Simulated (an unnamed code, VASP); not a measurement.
# AlCo: VASP beside the unnamed code, part 2 of 2

Wanted: the spread between two codes on one cell, functional and k mesh. The cell is taken from a series of runs on this material, whose earlier steps may have relaxed, scaled, displaced or heated it; both programs get it as it stands.

VASP 6.6.1 and the unnamed code.

So far: The structure; VASP: zone-centre phonons, PBEsol.

## 3. The unnamed code: zone-centre phonons, PBEsol

Level of this step: the unnamed code beside VASP: Kohn-Sham DFT, plane waves, PBEsol (unnamed code).

The unnamed code runs on its PAW soft_1 files.

The same cell, functional, mesh and smearing now go to the unnamed code, which takes its cutoff from its data sets.

input.yaml

```yaml
crystal:
  lattice:
    - [2.793889544, -0.0281247951, 0.0]
    - [-0.0281247951, 2.793889544, 0.0]
    - [0.0, 0.0, 2.8522697979]
  atoms:
    - { symbol: Al, position: [0.0, 0.0, 0.0] }
    - { symbol: Co, position: [0.5, 0.5, 0.5] }
kpoints:
  mp_grid: { grid: [16, 16, 16] }
hamiltonian:
  xc: pbesol
  pseudopotentials: { kind: paw, paw: { folder: soft_1 }, xc_functional: pbe }
scf:
  occupations: { method: methfessel_paxton, width: 0.2 }
output:
  eigenvalues: true
phonons:
  method: dfpt
```

The run is started by

```
$ dft run input.yaml --threads 4 --pin off --max-ram 10240MiB --backend cpu --events-out ev --progress --plain --runs-dir out
```

Numbers of over 12 decimals in the logs are rounded to 6 here.

The log of the run:

```text
zone centre: on kpoints.mp_grid the ground state, and the responses unless they are solved on pairs of k-points, stand on 1170 of the mesh's 4096 k-points, reduced under 4 symmetry operations, with k and −k counted as one. Each operation leaves every solved displacement unchanged or reverses it
Engine: dft, aarch64-unknown-linux-gnu
Pseudopotentials: kind: paw
Pseudopotential: Al, paw, valence charge 3, recommended cutoff 420 eV (normal), soft_1/Al.paw
Pseudopotential: Co, paw, valence charge 17, recommended cutoff 420 eV (normal), soft_1/Co.paw
Functional definition: PBEsol
  exchange = pbesol_x
  correlation = pbesol_c
Crystal: 2 atoms, lattice volume = 22.262 Å³
Basis set: ecut = 420 eV, 449 PW (Γ), exchange–correlation on 40×40×40 points (8 copies of the dense FFT grid, shifted against one another)
Bands: 14, of which v1, the nominal top of the filled ones, is band 10 counted from 1 (9 counted from 0)
Symmetry: 8 space group operations
k-points: 1170 of 4096 (irreducible under 4 space group operations)
Non-local potential: Al, projectors of the file, l = 0: 2, l = 1: 2, l = 2: 1
Non-local potential: Co, projectors of the file, l = 0: 3, l = 1: 2, l = 2: 3, l = 3: 1
PAW form: soft (Blöchl's): semilocal exchange-correlation on the pseudo side does not see the compensation charge
PAW frozen core: Al, regenerated for the run's functional, and the local potential with it (the file was generated under x = pbe(κ = 0.804, μ = 0.219515), c = pbe(β = 0.066725))
PAW frozen core: Co, regenerated for the run's functional, and the local potential with it (the file was generated under x = pbe(κ = 0.804, μ = 0.219515), c = pbe(β = 0.066725))
PAW one-centre angular grid: Al, 110 points (default); XC on 64 Gauss nodes
PAW one-centre angular grid: Co, 590 points (default); XC on 64 Gauss nodes
Initial density: superposition of atomic densities (chi_scale 0.1, normalization cell, long waves kept (reshape's long-wave potential 0.00 eV rms))
Initial wavefunctions: pseudopotential atomic-orbital guess
Functional: x = pbesol(κ = 0.804, μ = 0.123457), c = pbesol(β = 0.046)
SCF iter   1: F=—  HF=-5618.979682 eV  |F-HF|=—  |Δ(HF+E_count)|=         —  Δρ=6.88e-2  dr2=9.00e-1  ethr=3.10e-3  ⟨swp⟩=4.1  Hψ=74317  notcnv=0
preconditioner: auto → none  [metal: Δε(μ)=0.010 eV  Ē_g=8.765 eV  σ=0.200 eV  W_gap=0.04  n_scr=6 (ndim 8)  ℏωp=27.3 eV  f_vac=0.000  D(μ)=0.88/eV (n_scr^D=6)  sad-step TF]
SCF iter   2: F=—  HF=-5618.966873 eV  |F-HF|=—  |Δ(HF+E_count)|=   1.28e-2  S|Δr|=    0.00e0  Δρ=7.54e-2  dr2=1.11e0  ethr=3.10e-3  ⟨swp⟩=1.0  Hψ=25740  notcnv=0
SCF iter   3: F=—  HF=-5618.776389 eV  |F-HF|=—  |Δ(HF+E_count)|=   1.90e-1  S|Δr|=    0.00e0  Δρ=1.36e-2  dr2=3.40e-2  ethr=3.10e-3  ⟨swp⟩=2.2  Hψ=22073  notcnv=0
SCF iter   4: F=—  HF=-5618.769892 eV  |F-HF|=—  |Δ(HF+E_count)|=   6.50e-3  S|Δr|=    0.00e0  Δρ=4.26e-3  dr2=3.01e-3  ethr=1.70e-4  ⟨swp⟩=1.1  Hψ=25097  notcnv=0  defer=18
SCF iter   5: F=—  HF=-5618.769211 eV  |F-HF|=—  |Δ(HF+E_count)|=   6.82e-4  S|Δr|=    0.00e0  Δρ=4.84e-4  dr2=3.82e-5  ethr=1.50e-5  ⟨swp⟩=1.7  Hψ=19269  notcnv=0  defer=18
SCF iter   6: F=—  HF=-5618.769194 eV  |F-HF|=—  |Δ(HF+E_count)|=   1.66e-5  S|Δr|=    0.00e0  Δρ=5.01e-5  dr2=3.05e-7  ethr=1.91e-7  ⟨swp⟩=2.2  Hψ=23177  notcnv=0  defer=18
SCF iter   7: F=—  HF=-5618.769190 eV  |F-HF|=—  |Δ(HF+E_count)|=   3.55e-6  S|Δr|=    0.00e0  Δρ=5.32e-6  dr2=2.49e-9  ethr=1.53e-9  ⟨swp⟩=2.1  Hψ=27146  notcnv=0  defer=18
SCF iter   8: F=—  HF=-5618.769190 eV  |F-HF|=—  |Δ(HF+E_count)|=   3.22e-9  S|Δr|=    0.00e0  Δρ=5.13e-7  dr2=3.88e-11  ethr=1.25e-11  ⟨swp⟩=2.3  Hψ=24544  notcnv=0  defer=18
SCF iter   9: F=-5618.769190 eV  HF=-5618.769190 eV  |F-HF|=9.09e-13  |Δ(HF+E_count)|=  2.82e-11  S|Δr|=    0.00e0  Δρ=8.07e-8  dr2=6.35e-13  ethr=1.00e-12  ⟨swp⟩=5.1  Hψ=66743  notcnv=0
SCF 1 converged in 9 iterations: F = -5618.769190 eV  dr2 = 6.35e-13
  greatest PAW one-centre occupation: 1.001 electrons in one spin orbital (limit 2), on the Co atom at site 1 (counted from 0), in its partial waves of l = 1
DFPT response loops at Γ: preconditioner auto → Kerker (q_TF=auto, 2.680 Å⁻¹) (partly filled bands, converged f_vac=0.000); β = 1.00, the filter's whole step (`scf.mixing.beta` (0.50) is not read by the response loops under this deck's `scf.mixing.preconditioner`; to damp them name `kerker` or `kerker_dos`, under which they read `scf.mixing.beta`, and type it under 1.00, their step now; both keys bind the ground state too); Broyden in place of MSR1
SCF converged after 9 iterations
Stability not checked: this state was not tested for a lower state beside it, because cold or Methfessel-Paxton smearing, or corrected tetrahedra, fill the levels in a way that the test cannot read (fill_not_monotonic; see scf.lower_state_search)
Free energy (F): -5618.769190 eV
Harris-Foulkes:  -5618.769190 eV  (|F-HF|=9.09e-13)
Internal energy: -5618.770054 eV  (E = F + TS)
E sigma→0 (E₀):  -5618.769406 eV
Entropy (-TS):   0.000864 eV (0.432 meV/atom)
Fermi energy:    15.017434 eV
Step filling:    the computed levels leave a gap of 0.0215 eV = 0.1 smearing widths at the electron count; against every level under it full and every level over it empty, smearing changes F+E_penalty+E_count by +0.244 meV and its σ→0 estimate by +0.028 meV
--- Per-component energies (eV) ---
  E_band       = -273.485623
  E_kinetic    = 323.607058
  E_local      = -3445.064878  (includes V_loc(G=0)·N_el)
  E_nonlocal   = 450.315475
  E_hartree    = 1557.894720
  E_xc         = -131.949140
  E_vxc        = -151.493090  (∫ρ·V_xc dr)
  E_paw        = -2000.661531  (= ΣΔE_a)
  E_vpaw       = -566.639593  (= ΣTr[D̂ρ^β])
  E_aug_tail   = -0.000012  (compensation charges beyond the density's cutoff)
  E_ewald      = -2373.119305
  E_core_change = 0.207559  (= ΣΔE_core)
  E_smearing   = 0.000864  (= −TS)
  E_closure    = -0.000000  (closes the sum)
  Σ components = -5618.769190   (vs F -5618.769190, Δ=0.00e0)
--- Band table (eV; the first three rows and the last of 1170) ---
  k-point 0: bands = [... 6 lower, 11.8642, 14.1068, 14.1689, 14.2149, 20.6487, 21.3690, 21.4788, 23.8196]
  k-point 1: bands = [... 6 lower, 11.8847, 14.0669, 14.1306, 14.2190, 19.9658, 21.4731, 21.5803, 23.9600]
  k-point 2: bands = [... 6 lower, 11.9437, 13.9573, 14.0249, 14.2305, 18.6973, 21.7759, 21.8763, 23.9127]
  k-point 1169: bands = [... 6 lower, 10.9368, 14.7662, 14.8425, 17.2299, 17.2885, 17.5454, 19.5403, 20.4159]
--- Phonons (Γ-DFPT): 4 representative perturbations + reference, on 1170 of 4096 k-points (Σ response iterations 12) ---
  k mesh reduced under 4 symmetry operations, with k and −k counted as one. Each operation leaves every solved displacement unchanged or reverses it
  ASR residual: 2.445e-5 → 0.000e0 eV/Å²; symmetrization residual: 2.211e-6 eV/Å²
  ASR residual per site (eV/Å²): 1.40e-5 2.44e-5
  Γ frequencies (cm⁻¹): 0.00 0.00 0.00 330.31 347.05 359.34
  non-analytic LO–TO correction: not included (Born effective charges unavailable; polar crystals: no LO–TO splitting at Γ)
```

Run time: 36 s. Hardware: 4 threads of Arm Neoverse V1, shared host; peak memory 1.3 GiB.

The column dr2 measures how far the density is from self-consistency, as an energy; F and HF (Harris–Foulkes) agree once it is small.

## 4. Side by side

Known differences besides the potentials themselves: the data sets hold 20 valence electrons in the unnamed code (on its PAW soft_1 files) and 12 in VASP; the cutoff is 420 eV in the unnamed code and 600 eV in VASP; the unnamed code makes its cores anew for this functional, VASP keeps those of its PBE data sets. Total energies have different zeros and are not compared.

Both answers:

| quantity | unnamed code | VASP | difference |
| --- | --- | --- | --- |
| optical mode 1 (cm⁻¹) | 330.3 | 331.5 | -0.36 % |
| optical mode 2 (cm⁻¹) | 347.1 | 348.5 | -0.42 % |
| optical mode 3 (cm⁻¹) | 359.3 | 360.7 | -0.37 % |

Modes are paired by rising frequency, not by their patterns, so a pair may set unlike modes beside each other; they are those without the splitting of longitudinal modes.

## 5. Summary of results

| Item | Value |
| --- | --- |
| r.m.s. difference of the optical zone-centre modes, each program's sorted by frequency (zone-centre phonons, PBEsol) | 1.3 cm⁻¹ |

What this shows: The r.m.s. difference of the optical zone-centre modes, each program's sorted by frequency is 1.3 cm⁻¹ (zone-centre phonons, PBEsol). The data sets hold unlike numbers of valence electrons (20 in the unnamed code and 12 in VASP), so part of the differences may come from the potentials. Such differences can come from data sets, numerical settings and the points named under the comparisons, not from the functional's error against experiment.

[Lines on the potential files, build, host, timing and source positions are cut from VASP's logs without a mark.]

[Logs are printed without paths, hosts, clocks, repeated set-up lines and the standing remarks that a program may print on its own settings, such as how far it seeks lower states.]

[Hosts, paths, dates, database ids (printed as entryN), source tags and the programs' standing remarks are cut or masked in the printed files.]

[VASP runs that did not converge can be left out without a line of their own.]
